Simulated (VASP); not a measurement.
# SrMg (P-6m2) in VASP: a series of runs, part 2 of 2

VASP 6.6.1. The steps go on from the part before.

**5. Single point, PBEsol**

This run uses another cell than the first one, of 43.49 Å³/atom.

File INCAR:

```
PREC     = Accurate       # precision mode
ENCUT    = 520            # plane-wave cutoff, eV
EDIFF    = 1E-6           # SCF threshold, eV
ISMEAR   = -1             # smearing method
SIGMA    = 0.15           # smearing width, eV
LREAL    = F              # projectors in reciprocal space
LASPH    = T              # aspherical terms in the spheres
NELM     = 60             # most SCF steps
ALGO     = Normal         # electronic algorithm
ISIF     = 2              # what is computed and relaxed
LWAVE    = F              # write WAVECAR
LCHARG   = T              # write CHGCAR
GGA      = PS             # functional
LELF     = T              # ELF
LVHAR    = T            
NBANDS   = 27             # bands
```

File KPOINTS:

```
Automatic mesh
0
Gamma
  6 6 2
```

File POSCAR:

```
SrMg
1.0
    4.3272350243      0.0000000000      0.0000000000
   -2.1636170034      3.7474954403      0.0000000000
    0.0000000000      0.0000000000     16.0900925272
Sr Mg
3 3
Direct
    0.6666666667      0.3333333333      0.7230690000
    0.0000000000      0.0000000000      0.5000000000
    0.6666666667      0.3333333333      0.2769310000
    0.6666666667      0.3333333333      0.0000000000
    0.0000000000      0.0000000000      0.8884420000
    0.0000000000      0.0000000000      0.1115580000
```

On the command line:

```bash
$ cat potpaw_PBE.64/Sr_sv/POTCAR potpaw_PBE.64/Mg/POTCAR > POTCAR
$ mpirun -np 1 vasp_std > vasp.out
```

It took 1.8 min on 1 thread of Intel Xeon 8259CL, shared host; peak memory 0.38 GiB.

Results (log left out):

```
Free energy            : -9.8295 eV
Pressure               : -1.2 GPa
Largest force          : 0.133 eV/Å
Band gap on the k mesh : zero (bands 18 and 19 overlap by 0.48 eV)
```

Forces in eV/Å, atoms in the order of the input:
```
Sr   0.000  0.000  0.053
Sr   0.000  0.000  0.000
Sr   0.000  0.000 -0.053
Mg   0.000  0.000  0.000
Mg   0.000  0.000 -0.133
Mg   0.000  0.000  0.133
```

Stress tensor (GPa, compression positive):
```
-1.36  0.00  0.00
 0.00 -1.36  0.00
 0.00  0.00 -0.93
```

Levels at points of the mesh, in eV from the Fermi level:
```tsv
k point	band 16	band 17	band 18	band 19	band 20	band 21
(0.00, 0.00, 0.00)	-1.88	-1.69	0.31	0.68	1.95	2.30
(0.50, 0.00, 0.00)	-0.90	-0.85	-0.46	0.02	0.11	0.45
(0.00, 0.00, 0.50)	-2.65	-1.00	-0.27	1.27	1.57	2.31
(0.50, 0.00, 0.50)	-0.97	-0.65	-0.58	0.00	0.10	0.48
```

Caveat: the PAW data sets were made with another functional, which shifts forces and pressure a little.

**6. Single point, PBEsol**

This run uses another cell than the first one, of 44.59 Å³/atom.

File INCAR:

```
SYSTEM = SrMg
PREC = Accurate
ENCUT = 520
EDIFF = 1E-6
ISMEAR = -1
SIGMA = 0.15
LREAL = .FALSE.
LASPH = .TRUE.
NELM = 60
ALGO = Normal
ISIF = 2
LWAVE = .FALSE.
LCHARG = .FALSE.
GGA = PS
NBANDS = 27
```

File KPOINTS:

```
regular mesh
0
G
  6 6 2
  0 0 0
```

Changes to POSCAR since step 5:

```diff
@@ -2,5 +2,5 @@
 1.0
-    4.3272350243      0.0000000000      0.0000000000
-   -2.1636170034      3.7474954403      0.0000000000
-    0.0000000000      0.0000000000     16.0900925272
+    4.3634478797      0.0000000000      0.0000000000
+   -2.1817234269      3.7788566928      0.0000000000
+    0.0000000000      0.0000000000     16.2247439131
 Sr Mg
```

Potentials or basis: VASP PAW PBE potentials, release 64 (Sr_sv, Mg).

On the command line:

```bash
$ cat potpaw_PBE.64/Sr_sv/POTCAR potpaw_PBE.64/Mg/POTCAR > POTCAR
$ mpirun -np 1 vasp_std > vasp.out
```

OUTCAR:

```text
SYSTEM = SrMg
   PREC = Accurate
   ENCUT = 520
   EDIFF = 1E-6
   ISMEAR = -1
   LREAL = .FALSE.
   LASPH = .TRUE.
   NELM = 60
   ISIF = 2
   GGA = PS

 ion  position               nearest neighbor table
   1  0.667  0.333  0.723-   5 3.68   5 3.68   5 3.68   2 4.41   2 4.41   2 4.41
   2  0.000  0.000  0.500-   1 4.41   3 4.41   1 4.41   3 4.41   1 4.41   3 4.41
   3  0.667  0.333  0.277-   6 3.68   6 3.68   6 3.68   2 4.41   2 4.41   2 4.41
   4  0.667  0.333  0.000-   5 3.10   6 3.10   5 3.10   6 3.10   5 3.10   6 3.10
   5  0.000  0.000  0.888-   4 3.10   4 3.10   4 3.10   6 3.62   1 3.68   1 3.68   1 3.68
[... 614 lines left out ...]
  -------------------------------------------------------------------------------------
  Total       -2.7022450     -2.7022450     -2.1669524     -0.0000004      0.0000000      0.0000000
  in kB      -16.1833058    -16.1833056    -12.9775254     -0.0000022      0.0000000      0.0000000
  external PRESSURE =     -15.1147123 kB  Pullay stress =       0.0000000 kB

 VOLUME and BASIS-vectors are now :
 -----------------------------------------------------------------------------
  energy-cutoff  :      520.00
  volume of cell :      267.53
      direct lattice vectors                 reciprocal lattice vectors
     4.363447880  0.000000000  0.000000000     0.229176566  0.132315122  0.000000000
    -2.181723427  3.778856693  0.000000000     0.000000000  0.264630305  0.000000000
     0.000000000  0.000000000 16.224743913     0.000000000  0.000000000  0.061634255

 POSITION                                       TOTAL-FORCE (eV/Angst)
 -----------------------------------------------------------------------------------
      2.18172      1.25962     11.73161         0.000000      0.000000      0.070478
      0.00000      0.00000      8.11237        -0.000000      0.000000      0.000000
      2.18172      1.25962      4.49313         0.000000      0.000000     -0.070478
      2.18172      1.25962      0.00000        -0.000000     -0.000000      0.000000
      0.00000      0.00000     14.41474        -0.000000      0.000000     -0.114634
      0.00000      0.00000      1.81000        -0.000000      0.000000      0.114634
 -----------------------------------------------------------------------------------
    total drift:                               -0.000000      0.000000      0.000000

  FREE ENERGIE OF THE ION-ELECTRON SYSTEM (eV)
  ---------------------------------------------------
  free  energy   TOTEN  =        -9.7733057516 eV

  energy  without entropy=       -9.3052509854  energy(sigma->0) =       -9.53927837
```

Wall time 1.9 min (1 thread of Intel Xeon 8259CL, shared host); peak memory 0.4 GiB.

What came out:

| Quantity | Value |
| --- | --- |
| Free energy | -9.7733 eV |
| Pressure | -1.5 GPa |
| Largest force | 0.115 eV/Å |
| Band gap on the k mesh | zero (bands 18 and 19 overlap by 0.49 eV) |

Forces in eV/Å, atoms in the order of the input:
```
Sr   0.000  0.000  0.070
Sr   0.000  0.000  0.000
Sr   0.000  0.000 -0.070
Mg   0.000  0.000  0.000
Mg   0.000  0.000 -0.115
Mg   0.000  0.000  0.115
```

Levels at points of the mesh, in eV from the Fermi level:
| k point | band 14 | band 15 | band 16 | band 17 | band 18 | band 19 | band 20 | band 21 | band 22 | band 23 |
| --- | --- | --- | --- | --- | --- | --- | --- | --- | --- | --- |
| (0.00, 0.00, 0.00) | -3.70 | -3.21 | -1.86 | -1.68 | 0.31 | 0.67 | 1.93 | 2.28 | 2.28 | 2.40 |
| (0.50, 0.00, 0.00) | -2.28 | -1.56 | -0.89 | -0.84 | -0.46 | 0.03 | 0.09 | 0.45 | 0.55 | 1.32 |
| (0.00, 0.00, 0.50) | -3.80 | -2.78 | -2.62 | -0.98 | -0.28 | 1.26 | 1.55 | 2.29 | 2.29 | 2.39 |
| (0.50, 0.00, 0.50) | -2.28 | -1.57 | -0.95 | -0.64 | -0.57 | -0.01 | 0.09 | 0.49 | 0.51 | 1.30 |

Caveat: the PAW data sets were made with another functional, which shifts forces and pressure a little.

**7. The runs side by side**

```csv
cell,gap on the mesh (eV),pressure (GPa),largest force (eV/Å)
"a = 4.215, b = 4.215, c = 15.672 Å, angles 90.0, 90.0, 120.0°, 6 atoms",none,-0.1,0.20
"a = 4.253, b = 4.253, c = 15.814 Å, angles 90.0, 90.0, 120.0°, 6 atoms",none,-0.5,0.17
"a = 4.290, b = 4.290, c = 15.953 Å, angles 90.0, 90.0, 120.0°, 6 atoms",none,-0.9,0.15
"a = 4.327, b = 4.327, c = 16.090 Å, angles 90.0, 90.0, 120.0°, 6 atoms",none,-1.2,0.13
"a = 4.363, b = 4.363, c = 16.225 Å, angles 90.0, 90.0, 120.0°, 6 atoms",none,-1.5,0.11
```

Alike in all rows: task single point; level PBEsol; potentials or basis VASP PAW PBE potentials, release 64 (Sr_sv, Mg); no spin polarisation; k mesh 6 × 6 × 2; cutoff (eV) 520; smearing fermi-dirac 0.15 eV.

Caveats: the PAW data sets were made with another functional, which shifts forces and pressure a little.

Total energies depend on the potentials used, so only differences within one code and one set of settings carry meaning.
